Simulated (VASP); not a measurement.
# Mg3Sb2: structure and properties in VASP

Aim: relax Mg3Sb2 with LDA, compute its properties on that cell and hold them against experiment. The steps: full relaxation (LDA), second relaxation, single point with fields (LDA), bands along the symmetry lines (LDA), density of states (LDA), zone-centre phonons (LDA), volume scan with LDA and fit for LDA. The start is a cell from a database of measured crystal structures.

Main program and level: VASP 6.6.1; LDA; plane waves and PAW (Mg, Sb).

Experimental background.

“Chemical bonding origin of the unexpected isotropic physical properties in thermoelectric Mg3Sb2 and related materials” (2018, pmc:6226478) reports for Mg3Sb2, trigonal CaAl2Si2-type, by synchrotron powder XRD, Rietveld refinement (crushed Bridgman-grown crystals in quartz capillary under Ar, 299 K): lattice constant a 4.56187 ± 3e-05 Å; lattice constant c 7.22944 ± 6e-05 Å.

The database entry behind the starting cell differs from later determinations by our own check (about 0.5 % long), so it need not match the best structure at ambient conditions.

## 1. The structure

Before any relaxation, the start is as follows. The structure is trigonal, space group P-3m1 (No. 164). Conventional cell: a = 4.582 Å, b = 4.582 Å, c = 7.244 Å, α = 90.00°, β = 90.00°, γ = 120.00°. Nearest to Mg lie 4 Sb at 2.82 to 2.86 Å. Nearest to Mg lie 6 Sb at 3.15 Å. Sb has 7 Mg at 2.82 to 3.15 Å nearest. Farther neighbours are not listed.

Coordinates:

```xyz
5
Lattice="4.5820 0.0000 0.0000 -2.2910 3.9681 0.0000 0.0000 0.0000 7.2440" Properties=species:S:1:pos:R:3 pbc="T T T"
Mg    0.0000    2.6454    4.5637
Mg    2.2910    1.3227    2.6803
Mg    0.0000    0.0000    0.0000
Sb    0.0000    2.6454    1.7023
Sb    2.2910    1.3227    5.5417
```

## 2. Full relaxation (LDA)

The start need not lie at this functional's minimum. ISIF = 3 frees volume, shape and positions, and EDIFFG sets the threshold on forces and stress at which the search stops. LDA, the lowest rung, knows the local density alone.

File INCAR:

```
SYSTEM = Mg3Sb2
PREC = Accurate
ENCUT = 400
EDIFF = 1E-06
NELM = 100
ISMEAR = 1
SIGMA = 0.2
LREAL = .FALSE.
ALGO = Normal
GGA = CA
NBANDS = 14
LORBIT = 11
LWAVE = .FALSE.
LCHARG = .FALSE.
KPAR = 4
IBRION = 2
NSW = 60
ISIF = 3
EDIFFG = -0.01
```

File POSCAR:

```
Mg3Sb2
1.0
    4.5820000000      0.0000000000      0.0000000000
   -2.2910000000      3.9681284001      0.0000000000
    0.0000000000      0.0000000000      7.2440000000
Mg Sb
3 2
Direct
    0.3333333333      0.6666666667      0.6300000000
    0.6666666667      0.3333333333      0.3700000000
    0.0000000000      0.0000000000      0.0000000000
    0.3333333333      0.6666666667      0.2350000000
    0.6666666667      0.3333333333      0.7650000000
```

File KPOINTS:

```
Automatic mesh
0
Gamma
6 6 3
0 0 0
```

The projector-augmented-wave data sets are Mg and Sb (LDA family, release 64).

Command:

```
> mpirun -np 4 vasp_std
```

The program printed:

```text
[banner, memory and clock lines left out]
running    4 mpi-ranks, on    1 nodes
 distrk:  each k-point on    1 cores,    4 groups
 distr:  one band on    1 cores,    1 groups

 POSCAR found type information on POSCAR MgSb
 POSCAR found :  2 types and       5 ions
 LDA part: xc-table for (Slater(with rela. corr.)+CA(PZ))
 , standard interpolation
 POSCAR, INCAR and KPOINTS ok, starting setup
 FFT: planning ... GRIDC
 FFT: planning ... GRID_SOFT
 FFT: planning ... GRID
 WAVECAR not read
 entering main loop
       N       E                     dE             d eps       ncg     rms          rms(c)
DAV:   1     0.382256078676E+02    0.38226E+02   -0.44577E+03   476   0.700E+02
DAV:   2    -0.140983326822E+02   -0.52324E+02   -0.47844E+02   582   0.114E+02
DAV:   3    -0.176782178141E+02   -0.35799E+01   -0.33893E+01   672   0.306E+01
DAV:   4    -0.177434088575E+02   -0.65191E-01   -0.65139E-01   572   0.438E+00
DAV:   5    -0.177443076643E+02   -0.89881E-03   -0.89876E-03   650   0.662E-01    0.462E+00
DAV:   6    -0.171239391000E+02    0.62037E+00   -0.74131E-01   560   0.360E+00    0.269E+00
DAV:   7    -0.169903053028E+02    0.13363E+00   -0.45794E-01   602   0.288E+00    0.103E+00
DAV:   8    -0.169847006969E+02    0.56046E-02   -0.31078E-02   518   0.936E-01    0.130E-01
DAV:   9    -0.169843250241E+02    0.37567E-03   -0.12786E-03   620   0.203E-01    0.456E-02
DAV:  10    -0.169843460689E+02   -0.21045E-04   -0.12366E-04   578   0.572E-02    0.229E-02
DAV:  11    -0.169843366551E+02    0.94138E-05   -0.50922E-05   602   0.306E-02    0.446E-03
DAV:  12    -0.169843362542E+02    0.40087E-06   -0.24322E-06   572   0.914E-03
   1 F= -.16984336E+02 E0= -.16985190E+02  d E =-.169843E+02
 curvature:   0.00 expect dE= 0.000E+00 dE for cont linesearch  0.000E+00
 trial: gam= 0.00000 g(F)=  0.148E-01 g(S)=  0.815E-01 ort = 0.000E+00 (trialstep = 0.100E+01)
 search vector abs. value=  0.964E-01
 bond charge predicted
       N       E                     dE             d eps       ncg     rms          rms(c)
DAV:   1    -0.171042541125E+02   -0.11992E+00   -0.13803E+00   584   0.575E+00    0.931E-01
DAV:   2    -0.170535239092E+02    0.50730E-01   -0.89400E-02   530   0.161E+00    0.579E-01
DAV:   3    -0.170405015340E+02    0.13022E-01   -0.43985E-02   566   0.877E-01    0.129E-01
DAV:   4    -0.170400477764E+02    0.45376E-03   -0.12607E-03   548   0.225E-01    0.142E-01
DAV:   5    -0.170397185052E+02    0.32927E-03   -0.19188E-04   620   0.754E-02    0.172E-02
DAV:   6    -0.170397043922E+02    0.14113E-04   -0.57537E-05   554   0.360E-02    0.558E-03
DAV:   7    -0.170397044539E+02   -0.61726E-07   -0.20551E-06   502   0.924E-03
   2 F= -.17039704E+02 E0= -.17040610E+02  d E =-.553682E-01
[...]
3 F= -.17040496E+02 E0= -.17041418E+02  d E =-.561598E-01
[...]
4 F= -.17053769E+02 E0= -.17054614E+02  d E =-.132726E-01
[...]
5 F= -.17060292E+02 E0= -.17061063E+02  d E =-.197963E-01
[...]
6 F= -.17060316E+02 E0= -.17061083E+02  d E =-.198196E-01
[...]
7 F= -.17062028E+02 E0= -.17062696E+02  d E =-.171207E-02
 trial-energy change:   -0.001712  1 .order   -0.001704   -0.002672   -0.000737
 step:   1.7913(harm=  1.8076)  dis= 0.00493  next Energy=   -17.062164 (dE=-0.185E-02)
 bond charge predicted
       N       E                     dE             d eps       ncg     rms          rms(c)
DAV:   1    -0.170623060237E+02   -0.27830E-03   -0.63870E-03   572   0.409E-01    0.406E-02
DAV:   2    -0.170622189752E+02    0.87049E-04   -0.22301E-04   554   0.929E-02    0.235E-02
DAV:   3    -0.170621712531E+02    0.47722E-04   -0.11007E-04   596   0.504E-02    0.308E-03
DAV:   4    -0.170621717561E+02   -0.50301E-06   -0.72946E-06   542   0.157E-02
   8 F= -.17062172E+02 E0= -.17062802E+02  d E =-.185616E-02
 curvature:  -0.99 expect dE=-0.329E-04 dE for cont linesearch -0.401E-06
 trial: gam=-0.00002 g(F)=  0.691E-06 g(S)=  0.326E-04 ort = 0.301E-04 (trialstep = 0.141E+01)
 search vector abs. value=  0.333E-04
 reached required accuracy - stopping structural energy minimisation
```

Run time: 28 s. Hardware: 4 MPI ranks of Intel Xeon Platinum 8259CL at 2.50GHz (Skylake/Cascade Lake), shared host; peak memory 0.71 GiB.

Lines that name or quote the potential files are left out of all logs, and their timing lines are given in words.

OUTCAR, selected parts (step 2):

```text
ion  position               nearest neighbor table
   1  0.333  0.667  0.630-   5 2.82   5 2.82   5 2.82   4 2.86   2 3.25   2 3.25   2 3.25
   2  0.667  0.333  0.370-   4 2.82   4 2.82   4 2.82   5 2.86   1 3.25   1 3.25   1 3.25
   3  0.000  0.000  0.000-   4 3.15   5 3.15   4 3.15   5 3.15   5 3.15   4 3.15
   4  0.333  0.667  0.235-   2 2.82   2 2.82   2 2.82   1 2.86   3 3.15   3 3.15   3 3.15
   5  0.667  0.333  0.765-   1 2.82   1 2.82   1 2.82   2 2.86   3 3.15   3 3.15   3 3.15

  LATTYP: Found a hexagonal cell.
 ALAT       =     4.5820000000
 C/A-ratio  =     1.5809690092

 Subroutine GETGRP returns: Found 12 space group operations
 (whereof 12 operations were pure point group operations)

The static configuration has the point symmetry D_3d.

 Found     17 irreducible k-points:

   k-points           NKPTS =     17   k-points in BZ     NKDIM =     17   number of bands    NBANDS=     14

   dimension x,y,z NGX =    30 NGY =   30 NGZ =   48
   dimension x,y,z NGXF=    60 NGYF=   60 NGZF=   96

   ENCUT  =  400.0 eV  29.40 Ry    5.42 a.u.   7.47  7.47 11.81*2*pi/ulx,y,z

   NELECT =      16.0000    total number of electrons

 k-points in reciprocal lattice and weights: Automatic mesh
   0.00000000  0.00000000  0.00000000       0.009
   0.16666667  0.00000000  0.00000000       0.056
   0.33333333  0.00000000  0.00000000       0.056
   0.50000000 -0.00000000  0.00000000       0.028
   0.16666667  0.16666667  0.00000000       0.056
   0.33333333  0.16666667  0.00000000       0.111
   0.33333333  0.33333333  0.00000000       0.019
   0.00000000  0.00000000  0.33333333       0.019
   0.16666667  0.00000000  0.33333333       0.056
[...]
-0.16666667  0.50000000  0.33333333       0.111
   0.33333333  0.33333333  0.33333333       0.037

 average (electrostatic) potential at core
       1 -37.3570       2 -37.3570       3 -37.9814       4 -88.0246       5 -88.0246

 E-fermi :   4.8110

 k-point     1 :       0.0000    0.0000    0.0000
  band No.  band energies     occupation
    ...
      4       3.5924      2.00000
      5       3.5924      2.00000
      6       4.3326      2.00370
      7       4.3326      2.00370
      8       4.7633      1.39070
      9       5.9827     -0.00000
     10       5.9904     -0.00000
     11       7.8016     -0.00000
     12       7.8016     -0.00000
     13       8.5875     -0.00000
    ...

 k-point     2 :       0.1667    0.0000    0.0000
  band No.  band energies     occupation
    ...
      4       2.1364      2.00000
      5       3.0112      2.00000
      6       3.1165      2.00000
      7       4.2874      2.00135
      8       4.4606      2.03268
      9       6.3836     -0.00000
     10       7.0610     -0.00000
     11       7.7088     -0.00000
     12       8.1185     -0.00000
     13       8.1479     -0.00000
    ...

 k-point     3 :       0.3333    0.0000    0.0000
  band No.  band energies     occupation
    ...
      4       0.6515      2.00000
      5       1.4915      2.00000
      6       2.5401      2.00000
      7       3.4140      2.00000
      8       3.9743      2.00000
      9       5.4023     -0.00024
     10       6.9076     -0.00000
     11       7.1619     -0.00000
     12       7.7414     -0.00000
     13       9.0210      0.00000
    ...

  Total       -0.0317491     -0.0317491     -0.0369569      0.0000000      0.0000000      0.0000000
  in kB       -0.4076779     -0.4076779     -0.4745489      0.0000000      0.0000000      0.0000000
  external PRESSURE =      -0.4299682 kB  Pullay stress =       0.0000000 kB

  energy-cutoff  :      400.00
  volume of cell :      124.77
      direct lattice vectors                 reciprocal lattice vectors
     4.499331501 -0.000000000  0.000000000     0.222255239  0.128319122  0.000000000
    -2.249665750  3.896535380  0.000000000     0.000000000  0.256638245  0.000000000
    -0.000000000 -0.000000000  7.117022902    -0.000000000 -0.000000000  0.140508189

 POSITION                                       TOTAL-FORCE (eV/Angst)
 -----------------------------------------------------------------------------------
     -0.00000      2.59769      4.49989         0.000000      0.000000     -0.002676
      2.24967      1.29885      2.61713        -0.000000     -0.000000      0.002676
      0.00000      0.00000      0.00000         0.000000      0.000000      0.000000
     -0.00000      2.59769      1.59678         0.000000      0.000000     -0.000015
      2.24967      1.29885      5.52025        -0.000000     -0.000000      0.000015
 -----------------------------------------------------------------------------------
    total drift:                                0.000000     -0.000000      0.000000

  FREE ENERGIE OF THE ION-ELECTRON SYSTEM (eV)
  ---------------------------------------------------
  free  energy   TOTEN  =       -17.0621717561 eV

  energy  without entropy=      -17.0640630368  energy(sigma->0) =      -17.06280218

 reached required accuracy - stopping structural energy minimisation

 total charge
# of ion       s       p       d       tot
------------------------------------------
    1        0.192   0.147   0.026   0.365
    2        0.192   0.147   0.026   0.365
    3        0.158   0.111   0.022   0.291
    4        1.128   1.455   0.014   2.597
    5        1.128   1.455   0.014   2.597
--------------------------------------------------
tot          2.798   3.316   0.101   6.215

[... 3 further parts left out ...]
```

The gap is read on the k-mesh alone, so it is an upper bound where the band edges lie off the mesh. The gap is under twice the smearing width, so the edge states are partly filled and the run can't tell a small gap from a semimetal. Methfessel-Paxton smearing is not meant for a cell with a gap. The run keeps the 12 symmetry operations of its start, so it cannot find a distortion of lower symmetry.

Step by step:

| step | energy less that of the first step (eV) | largest force (eV/Å) | pressure (GPa) | volume (Å³) |
| --- | --- | --- | --- | --- |
| 1 | 0.0000 | 0.3615 | -2.00 | 131.71 |
| 2 | -0.0554 | 0.3747 | 0.06 | 125.54 |
| 3 | -0.0562 | 0.3766 | 0.37 | 124.73 |
| 4 | -0.0694 | 0.2194 | 0.20 | 124.76 |
| 5 | -0.0760 | 0.0361 | 0.01 | 124.80 |
| 6 | -0.0760 | 0.0390 | -0.01 | 124.81 |
| 7 | -0.0777 | 0.0126 | -0.03 | 124.78 |
| 8 | -0.0778 | 0.0027 | -0.04 | 124.77 |

| conventional cell, symmetrised | before | after | change |
| --- | --- | --- | --- |
| a (Å) | 4.582 | 4.499 | -1.8 % |
| b (Å) | 4.582 | 4.499 | -1.8 % |
| c (Å) | 7.244 | 7.117 | -1.8 % |
| volume (Å³/atom) | 26.34 | 24.95 | -5.3 % |

The atoms that moved most (Å, as changes of fractional coordinates times the final cell):

| atom | dx | dy | dz | length |
| --- | --- | --- | --- | --- |
| Sb4 | 0.000 | 0.000 | -0.076 | 0.076 |
| Sb5 | 0.000 | 0.000 | 0.076 | 0.076 |
| Mg2 | 0.000 | 0.000 | -0.016 | 0.016 |
| Mg1 | 0.000 | 0.000 | 0.016 | 0.016 |

The relaxed structure:

```
Mg Sb
1.0
     4.49933    0.00000    0.00000
    -2.24967    3.89654    0.00000
     0.00000    0.00000    7.11702
Mg Sb
3 2
Direct
  0.33333 0.66667 0.63227
  0.66667 0.33333 0.36773
  0.00000 0.00000 0.00000
  0.33333 0.66667 0.22436
  0.66667 0.33333 0.77564
```

A gap read on the k-mesh alone can miss the band edges.

This step gave:

```yaml
electrons: 16
bands: 14
irreducible_k_points: 17
symmetry_operations: 12
free_energy_toten: -17.06 eV
energy_at_zero_smearing: -17.06 eV
fermi_energy: 4.811 eV
pressure: -0.04300 GPa
metallic: no
valence_top_at_k: 0, 0, 0
conduction_bottom_at_k: 0.3333, 0.3333, 0
least_direct_gap_at_k: 0, 0, 0
scf_cycles_over_all_ionic_steps: 48
gap_on_the_k_mesh: 0.1475 eV
least_direct_gap_on_the_k_mesh: 1.219 eV
```

It ends with a largest force of 0.003 eV/Å and a pressure of -0.04 GPa. The volume lies -5.3 % from that of the database's start, which holds the thermal and zero-point expansion of its experiment. LDA is known to overbind.

## 3. Second relaxation

A relaxation keeps the plane waves of the cell it began with, so it is repeated from the new cell, on a basis made for it.

INCAR is that of step 2.

File POSCAR:

```
Mg3Sb2
1.0
    4.4993315010      0.0000000000      0.0000000000
   -2.2496657505      3.8965353799      0.0000000000
    0.0000000000      0.0000000000      7.1170229015
Mg Sb
3 2
Direct
    0.3333333333      0.6666666667      0.6322715899
    0.6666666667      0.3333333333      0.3677284101
    0.0000000000      0.0000000000      0.0000000000
    0.3333333333      0.6666666667      0.2243603282
    0.6666666667      0.3333333333      0.7756396718
```

KPOINTS is that of step 2.

Command:

```
> mpirun -np 4 vasp_std
```

The program printed:

```text
[... set-up lines as in an earlier step ...]
 entering main loop
       N       E                     dE             d eps       ncg     rms          rms(c)
DAV:   1     0.386489964780E+02    0.38649E+02   -0.44153E+03   476   0.694E+02
DAV:   2    -0.147755951661E+02   -0.53425E+02   -0.49126E+02   612   0.116E+02
DAV:   3    -0.177278793448E+02   -0.29523E+01   -0.29172E+01   626   0.296E+01
DAV:   4    -0.177620149324E+02   -0.34136E-01   -0.34129E-01   560   0.391E+00
DAV:   5    -0.177626338546E+02   -0.61892E-03   -0.61892E-03   620   0.572E-01    0.471E+00
DAV:   6    -0.171931583389E+02    0.56948E+00   -0.66886E-01   554   0.348E+00    0.279E+00
DAV:   7    -0.170673916348E+02    0.12577E+00   -0.43095E-01   608   0.284E+00    0.105E+00
DAV:   8    -0.170620016610E+02    0.53900E-02   -0.24167E-02   554   0.861E-01    0.595E-02
DAV:   9    -0.170618766101E+02    0.12505E-03   -0.84753E-04   572   0.191E-01    0.463E-02
DAV:  10    -0.170618799700E+02   -0.33599E-05   -0.56996E-05   626   0.468E-02    0.203E-02
DAV:  11    -0.170618821980E+02   -0.22280E-05   -0.15457E-05   542   0.189E-02    0.553E-03
DAV:  12    -0.170618812187E+02    0.97935E-06   -0.34501E-06   566   0.900E-03
   1 F= -.17061881E+02 E0= -.17062512E+02  d E =-.170619E+02
 curvature:   0.00 expect dE= 0.000E+00 dE for cont linesearch  0.000E+00
 trial: gam= 0.00000 g(F)=  0.700E-06 g(S)=  0.334E-04 ort = 0.000E+00 (trialstep = 0.100E+01)
 search vector abs. value=  0.341E-04
 reached required accuracy - stopping structural energy minimisation
```

It took 6.2 s on 4 MPI ranks; peak memory 0.67 GiB; 23 s of CPU time.

OUTCAR, selected parts (step 3):

```text
  LATTYP: Found a hexagonal cell.
 ALAT       =     4.4993315010
 C/A-ratio  =     1.5817956290

The static configuration has the point symmetry D_3d.

 Found     17 irreducible k-points:

   ENCUT  =  400.0 eV  29.40 Ry    5.42 a.u.   7.34  7.34 11.61*2*pi/ulx,y,z

   NELECT =      16.0000    total number of electrons

 E-fermi :   4.8110

 k-point     1 :       0.0000    0.0000    0.0000
  band No.  band energies     occupation
    ...
      4       3.5924      2.00000
      5       3.5924      2.00000
      6       4.3326      2.00371
      7       4.3326      2.00371
      8       4.7634      1.39053
      9       5.9827     -0.00000
     10       5.9904     -0.00000
     11       7.8016     -0.00000
     12       7.8016     -0.00000
     13       8.5875     -0.00000
    ...

 k-point     2 :       0.1667    0.0000    0.0000
  band No.  band energies     occupation
    ...
      4       2.1364      2.00000
      5       3.0112      2.00000
      6       3.1166      2.00000
      7       4.2875      2.00135
      8       4.4606      2.03270
      9       6.3836     -0.00000
     10       7.0610     -0.00000
     11       7.7088     -0.00000
     12       8.1185     -0.00000
     13       8.1478     -0.00000
    ...

  Total       -0.0325803     -0.0325803     -0.0366316      0.0000000      0.0000000      0.0000000
  in kB       -0.4183509     -0.4183509     -0.4703725      0.0000000      0.0000000      0.0000000
  external PRESSURE =      -0.4356914 kB  Pullay stress =       0.0000000 kB

  energy-cutoff  :      400.00
  volume of cell :      124.77
      direct lattice vectors                 reciprocal lattice vectors
     4.499331501  0.000000000  0.000000000     0.222255239  0.128319122  0.000000000
    -2.249665751  3.896535380  0.000000000     0.000000000  0.256638245  0.000000000
     0.000000000  0.000000000  7.117022902     0.000000000  0.000000000  0.140508189

 POSITION                                       TOTAL-FORCE (eV/Angst)
 -----------------------------------------------------------------------------------
     -0.00000      2.59769      4.49989        -0.000000      0.000000     -0.002694
      2.24967      1.29885      2.61713        -0.000000      0.000000      0.002694
      0.00000      0.00000      0.00000         0.000000      0.000000      0.000000
     -0.00000      2.59769      1.59678         0.000000     -0.000000      0.000035
      2.24967      1.29885      5.52025        -0.000000     -0.000000     -0.000035
 -----------------------------------------------------------------------------------
    total drift:                               -0.000000      0.000000     -0.000000

  FREE ENERGIE OF THE ION-ELECTRON SYSTEM (eV)
  ---------------------------------------------------
  free  energy   TOTEN  =       -17.0618812187 eV

  energy  without entropy=      -17.0637726821  energy(sigma->0) =      -17.06251171

 total charge
# of ion       s       p       d       tot
------------------------------------------
    1        0.192   0.147   0.026   0.365
    2        0.192   0.147   0.026   0.365
    3        0.158   0.111   0.022   0.291
    4        1.128   1.456   0.014   2.597
    5        1.128   1.456   0.014   2.597
--------------------------------------------------
tot          2.799   3.316   0.101   6.216

[... 4 parts as in an earlier step ...]

[... 7 further parts left out ...]
```

Little changed from the start: no atom moved by 0.005 Å and no cell edge by 0.1 %.

This step gave:

- pressure: -0.04357 GPa
- SCF cycles over all ionic steps: 12
- gap on the k-mesh: 0.1474 eV

It ends with a largest force of 0.003 eV/Å and a pressure of -0.04 GPa. The volume moved by under 0.01 %: the run met its threshold at the first step.

(Part 1 of 5 ends here.)

[Lines on the potential files, build, host, timing and source positions are cut from VASP's logs without a mark.]

[Logs are printed without paths, hosts, clocks, repeated set-up lines and the standing remarks that a program may print on its own settings, such as how far it seeks lower states.]

[Hosts, paths, dates, database ids (printed as entryN), source tags and the programs' standing remarks are cut or masked in the printed files.]

[A measured line is paired with the nearest computed mode of its activity, which favours agreement.]

[In band tables of VASP the shares of atoms and orbitals are scaled to a sum of 1 inside the atoms' spheres.]
